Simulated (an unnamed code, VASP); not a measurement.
**NaH in two plane-wave programs**

Wanted: the spread between two codes on one cell, functional and k mesh. The cell is taken from a series of VASP runs on this material, whose earlier steps may have relaxed, scaled or displaced it; both programs get it as it stands.

Program: the unnamed code. Level of theory: plane waves, with VASP 6.6.1 beside it; band structure at HSE06. Results are calculated unless marked as measured.

### Step 1. Starting point

The structure is cubic, space group Fm-3m (No. 225). Conventional cell: a = 4.880 Å, b = 4.880 Å, c = 4.880 Å, α = 90.00°, β = 90.00°, γ = 90.00°. Na has 6 H at 2.44 Å nearest. H has 6 Na at 2.44 Å nearest. Farther neighbours are not listed.

Structure file:

```cif
data_structure
_symmetry_space_group_name_H-M 'P 1'
_symmetry_Int_Tables_number 1
_cell_length_a 3.4507
_cell_length_b 3.4507
_cell_length_c 3.4507
_cell_angle_alpha 60.000
_cell_angle_beta 60.000
_cell_angle_gamma 60.000
_cell_volume 29.05
loop_
_atom_site_label
_atom_site_type_symbol
_atom_site_fract_x
_atom_site_fract_y
_atom_site_fract_z
_atom_site_occupancy
Na1 Na 0.00000 0.00000 0.00000 1
H2 H 0.50000 0.50000 0.50000 1
```

### Step 2. The unnamed code: band structure, HSE06

The unnamed code runs on its default PAW (the set named soft_2) files.

Levels along a path test the potential and the projectors away from the mesh points.

File input.yaml:

```yaml
crystal:
  lattice:
    - [0.0, 2.44, 2.44]
    - [2.44, 0.0, 2.44]
    - [2.44, 2.44, 0.0]
  atoms:
    - { symbol: Na, position: [0.0, 0.0, 0.0] }
    - { symbol: H, position: [0.5, 0.5, 0.5] }
hamiltonian:
  xc: { exchange: pbe, correlation: pbe, exx: { coeff: 0.25, omega: 0.2 } }
  pseudopotentials: { kind: paw }
kpoints:
  mp_grid: { grid: [5, 5, 5] }
  band_path:
    path:
      - [0.0, 0.0, 0.0]
      - [0.5, 0.0, 0.5]
      - [0.5, 0.22222, 0.72222]
      - [0.5, 0.25, 0.75]
      - [0.40278, 0.34722, 0.75]
      - [0.125, 0.125, 0.25]
      - [0.27778, 0.27778, 0.27778]
      - [0.5, 0.5, 0.5]
      - [0.55556, 0.38889, 0.55556]
      - [0.58333, 0.25, 0.66667]
      - [0.5, 0.30556, 0.69444]
      - [0.48611, 0.48611, 0.52778]
      - [0.625, 0.25, 0.625]
      - [0.5, 0.0, 0.5]
    npoints: 1
scf:
  occupations: { method: gaussian, width: 0.03 }
  n_extra_bands: 7
output:
  forces: true
  stress: true
  eigenvalues: true
  write_density: true
  write_potential: true
  elf: true
  volumetric_format: npy
```

On the command line:

```sh
dft run input.yaml --threads 4 --pin off --max-ram 9216MiB --backend cpu --events-out ev --progress --plain --runs-dir out
```

Numbers of over 12 decimals in the logs are rounded to 6 here.

Log:

```text
Warning: output.stress: scf.convergence.dr2_threshold = 1e-7 eV (the SCF's general default) is looser than the 2e-10 eV advised for a printed stress (1e-10 eV for each atom of the cell: 2). What an SCF threshold leaves in a stress goes as its square root, and in the free energy as the threshold itself, and one threshold admits the most on a small cell: [figures from the program's tests cut] Set scf.convergence.dr2_threshold to 2e-10 eV or tighter. The threshold is an SCF's pass mark: one that does not reach it within its budget of iterations ends unconverged, or closes short of it on a stop that the run arms, and scf.convergence.dr2_threshold's page says what that costs each kind of run
Warning: output.stress: scf.exx.energy_threshold = 1e-6 eV is looser than the 2e-8 eV advised for a stress under a hybrid functional (1e-8 eV for each atom of the cell: 2). Every SCF of the exchange loop can meet its threshold on dr2 while the loop round them stops early: no threshold on dr2 bounds what that leaves in the stress. Set scf.exx.energy_threshold to 2e-8 eV or tighter. The threshold is the loop's pass mark: a loop that does not reach it within its budget of cycles ends unconverged, and scf.exx.energy_threshold's page has the law
scf.n_extra_bands = 7 over 5 filled bands (N_el = 10.0): the run solves 12 bands
Engine: dft, aarch64-unknown-linux-gnu
Pseudopotentials: kind: paw
Pseudopotential: Na, paw, valence charge 9, recommended cutoff 420 eV (normal), Na.paw
Pseudopotential: H, paw, valence charge 1, recommended cutoff 420 eV (normal), H.paw
Functional definition: unnamed
  parameter a_1 = 0.25
  parameter omega_1 = 0.2/angstrom
  exchange = pbe_x + (-a_1)*pbe_x_sr(omega_1) + a_1*exact_x_sr(omega_1)
  correlation = pbe_c
Crystal: 2 atoms, lattice volume = 29.054 Å³
Basis set: ecut = 420 eV, 537 PW (Γ), exchange–correlation on 48×48×48 points (8 copies of the dense FFT grid, shifted against one another)
Bands: 12, of which v1, the nominal top of the filled ones, is band 5 counted from 1 (4 counted from 0)
Symmetry: 48 space group operations
Space group: Fm-3m (ITA 225), of the structure as read, at distance tolerance 3.1e-5 Å
k-points: 10 of 125
Non-local potential: Na, projectors of the file, l = 0: 3, l = 1: 2, l = 2: 1
Non-local potential: H, projectors of the file, l = 0: 2, l = 1: 1
PAW form: soft (Blöchl's): semilocal exchange-correlation on the pseudo side does not see the compensation charge
PAW frozen core: Na, regenerated for the run's functional, and the local potential with it (the file was generated under x = pbe(κ = 0.804, μ = 0.219515), c = pbe(β = 0.066725))
PAW one-centre angular grid: Na, 110 points (default); XC on 96 Gauss nodes
PAW one-centre angular grid: H, 110 points (default); XC on 64 Gauss nodes
Initial density: superposition of atomic densities (neutral atoms: chi_scale 0, normalization atom), corrected by the library's trained network
Initial wavefunctions: pseudopotential atomic-orbital guess
Functional: x = pbe(κ = 0.804, μ = 0.219515), c = pbe(β = 0.066725), warm-up for x = pbe(κ = 0.804, μ = 0.219515) + 0.25 (exact − pbe) at short range (hse, ω = 0.2 Å⁻¹), c = pbe(β = 0.066725)
SCF iter   1: F=—  HF=-1502.678269 eV  |F-HF|=—  |Δ(HF+E_count)|=         —  Δρ=5.70e-4  dr2=8.25e-5  ethr=1.77e-3  ⟨swp⟩=2.0  Hψ=800  notcnv=0
preconditioner: auto → none  [insulator: Δε(μ)=4.533 eV  Ē_g=14.595 eV  σ=0.030 eV  W_gap=1.00  n_scr=8 (ndim 8)  ℏωp=9.7 eV  f_vac=0.000  D(μ)=0.00/eV (n_scr^D=0)]
iter 2 solved again at ethr=6.14e-8 eV; its pass at ethr=8.25e-7 eV (dr2=6.14e-6 eV) is discarded
SCF iter   2: F=-1502.678379 eV  HF=-1502.678345 eV  |F-HF|=3.45e-5  |Δ(HF+E_count)|=   7.59e-5  Δρ=2.06e-4  dr2=6.13e-6  ethr=6.14e-8  ⟨swp⟩=2.1  Hψ=355  notcnv=0
SCF 1 stopped early in 2 iterations: F = -1502.678379 eV  dr2 = 6.13e-6
  greatest PAW one-centre occupation: 0.999 electrons in one spin orbital (limit 2), on the Na atom at site 0 (counted from 0), in its partial waves of l = 0
Initial density: handed on by an earlier stage of this run
Initial wavefunctions: those handed on with the density
Functional: x = pbe(κ = 0.804, μ = 0.219515) + 0.25 (exact − pbe) at short range (hse, ω = 0.2 Å⁻¹), c = pbe(β = 0.066725)
Exchange kernel: α = 0.2500, screened, ω = 0.2000 Å⁻¹, Wigner–Seitz truncation, v(0) = 1114.3958 eV·Å³, q-mesh 5×5×5, nearest image of the exchange supercell L = 17.25 Å, pair-density grid 15×15×15, without the augmentation charges, whose exchange is taken in its separable form by FFT convolution over the k-point mesh (sized by the pseudopotential files, 20×20×20 at the most), smooth part of the exact exchange by density-matrix convolution
Frozen-core exchange: fock
SCF iter   1: F=—  HF=-1502.901009 eV  |F-HF|=—  |Δ(HF+E_count)|=         —  Δρ=5.40e-3  dr2=4.33e-3  ethr=6.13e-7  ⟨swp⟩=6.1  Hψ=547  notcnv=0
preconditioner: auto → none  [insulator: Δε(μ)=5.590 eV  Ē_g=16.053 eV  σ=0.030 eV  W_gap=1.00  n_scr=8 (ndim 8)  ℏωp=9.7 eV  f_vac=0.000  D(μ)=0.00/eV (n_scr^D=0)]
SCF iter   2: F=—  HF=-1502.898329 eV  |F-HF|=—  |Δ(HF+E_count)|=   2.68e-3  Δρ=9.96e-4  dr2=3.06e-4  ethr=6.13e-7  ⟨swp⟩=4.0  Hψ=315  notcnv=0
SCF iter   3: F=—  HF=-1502.899622 eV  |F-HF|=—  |Δ(HF+E_count)|=   1.29e-3  Δρ=6.54e-4  dr2=8.26e-5  ethr=6.13e-7  ⟨swp⟩=3.0  Hψ=221  notcnv=0
SCF iter   4: F=—  HF=-1502.899610 eV  |F-HF|=—  |Δ(HF+E_count)|=   1.14e-5  Δρ=1.68e-4  dr2=5.59e-6  ethr=6.13e-7  ⟨swp⟩=3.0  Hψ=215  notcnv=0
SCF iter   5: F=-1502.899620 eV  HF=-1502.899620 eV  |F-HF|=3.84e-8  |Δ(HF+E_count)|=   1.03e-5  Δρ=3.34e-5  dr2=5.24e-7  ethr=4.74e-8  ⟨swp⟩=3.0  Hψ=194  notcnv=0
SCF 2 stopped early in 5 iterations: F = -1502.899620 eV  dr2 = 5.24e-7
hybrid outer 1: dexx = +1.296e-3 eV, tail = 5.37e-6 eV
Exchange kernel: α = 0.2500, screened, ω = 0.2000 Å⁻¹, Wigner–Seitz truncation, v(0) = 1114.3958 eV·Å³, q-mesh 5×5×5, nearest image of the exchange supercell L = 17.25 Å, pair-density grid 15×15×15, without the augmentation charges, whose exchange is taken in its separable form by FFT convolution over the k-point mesh (sized by the pseudopotential files, 20×20×20 at the most), smooth part of the exact exchange by density-matrix convolution
Frozen-core exchange: fock
SCF iter   1: F=—  HF=-1502.899562 eV  |F-HF|=—  |Δ(HF+E_count)|=         —  Δρ=5.51e-5  dr2=5.14e-7  ethr=2.68e-7  ⟨swp⟩=4.3  Hψ=335  notcnv=0
preconditioner: auto → none  [insulator: Δε(μ)=5.626 eV  Ē_g=16.073 eV  σ=0.030 eV  W_gap=1.00  n_scr=8 (ndim 8)  ℏωp=9.7 eV  f_vac=0.000  D(μ)=0.00/eV (n_scr^D=0)]
SCF iter   2: F=-1502.899562 eV  HF=-1502.899562 eV  |F-HF|=2.16e-9  |Δ(HF+E_count)|=   3.01e-7  Δρ=4.10e-6  dr2=8.91e-9  ethr=4.37e-9  ⟨swp⟩=3.0  Hψ=213  notcnv=0
SCF 3 converged in 2 iterations: F = -1502.899562 eV  dr2 = 8.91e-9
  Residual-converged pass: ⟨swp⟩=3.0  Hψ=210  notcnv=0  max |occ|·‖R‖ = 1.8e-6 eV (tolerance 2.4e-6 eV)  dr2=8.91e-9  dr2_onsite=1.68e-9  max |Δocc| = 0.0e0
hybrid outer 2: dexx = +3.739e-8 eV, tail = 2.22e-8 eV, Δε = 2.68e-3 eV (about 2.71e-4 eV left of the loop's levels)
NSCF: frozen V_eff on 14 k-points
hybrid SCF converged: 2 outer / 7 inner (+2 warm-up), last move |dexx| = 3.74e-8 eV, tail = 2.22e-8 eV
Stability not checked: this state was not tested for a lower state beside it, because the functional holds exact exchange (a hybrid, or Hartree-Fock), whose exchange loop this test does not read (fock_operator; see scf.lower_state_search)
Free energy (F): -1502.899562 eV
Frozen-core exchange: fock
Harris-Foulkes:  -1502.899562 eV  (|F-HF|=2.16e-9)
Internal energy: -1502.899562 eV  (E = F + TS)
E sigma→0 (E₀):  -1502.899562 eV
Fermi energy:    2.638704 eV
--- Per-component energies (eV) ---
  E_band       = -258.090169
  E_kinetic    = 134.313346
  E_local      = -1340.392964  (includes V_loc(G=0)·N_el)
  E_nonlocal   = 116.658577
  E_hartree    = 482.012196
  E_xc         = -38.827968
  E_vxc        = -49.454886  (∫ρ·V_xc dr)
  E_exx        = -44.759733  (= α·E_x^exact, valence–valence)
  E_paw        = -228.248673  (= ΣΔE_a)
  E_vpaw       = 6.282612  (= ΣTr[D̂ρ^β])
  E_aug_tail   = -0.001197  (compensation charges beyond the density's cutoff)
  E_ewald      = -583.619228
  E_core_change = -0.033918  (= ΣΔE_core)
  E_smearing   = -0.000000  (= −TS)
  E_closure    = -0.000000  (closes the sum)
  Σ components = -1502.899562   (vs F -1502.899562, Δ=2.27e-13)
--- Forces (eV/Å), atoms counted from 1 ---
  atom   1  Na     0.00000000    -0.00000000    -0.00000000
  atom   2  H      0.00000000    -0.00000000     0.00000000
  max |Σ_I F_I| component: 1.01e-29 eV/Å
--- Stress (GPa, compression-positive) ---
       -1.013024      -0.000000      -0.000000
       -0.000000      -1.013024      -0.000000
       -0.000000      -0.000000      -1.013024
  P = ⅓ Tr σ = -1.0130 GPa (-10.130 kbar)
--- Band table (eV; the first three rows and the last of 10) ---
  k-point 0: bands = [... 1 lower, -24.4612, -24.4612, -24.4612, -3.9271, 11.6626, 16.6536, 16.6536, 16.6536, ... 3 higher]
  k-point 1: bands = [... 1 lower, -24.4895, -24.4644, -24.4644, -3.1971, 9.3294, 13.0503, 15.3879, 15.3879, ... 3 higher]
  k-point 2: bands = [... 1 lower, -24.5345, -24.4697, -24.4697, -1.4642, 5.4513, 11.9944, 14.6004, 14.6004, ... 3 higher]
  k-point 9: bands = [... 1 lower, -24.5188, -24.4996, -24.4837, -0.4247, 6.4458, 7.8598, 10.4967, 16.9661, ... 3 higher]
```

The job ended after 20 s (4 threads of Arm Neoverse N1, shared host; peak memory 0.45 GiB).

The column dr2 measures how far the density is from self-consistency, as an energy; F and HF (Harris–Foulkes) agree once it is small.

[end of part 1 of 2]

[Lines on the potential files, build, host, timing and source positions are cut from VASP's logs without a mark.]

[Logs are printed without paths, hosts, clocks, repeated set-up lines and the standing remarks that a program may print on its own settings, such as how far it seeks lower states.]

[Hosts, paths, dates, database ids (printed as entryN), source tags and the programs' standing remarks are cut or masked in the printed files.]
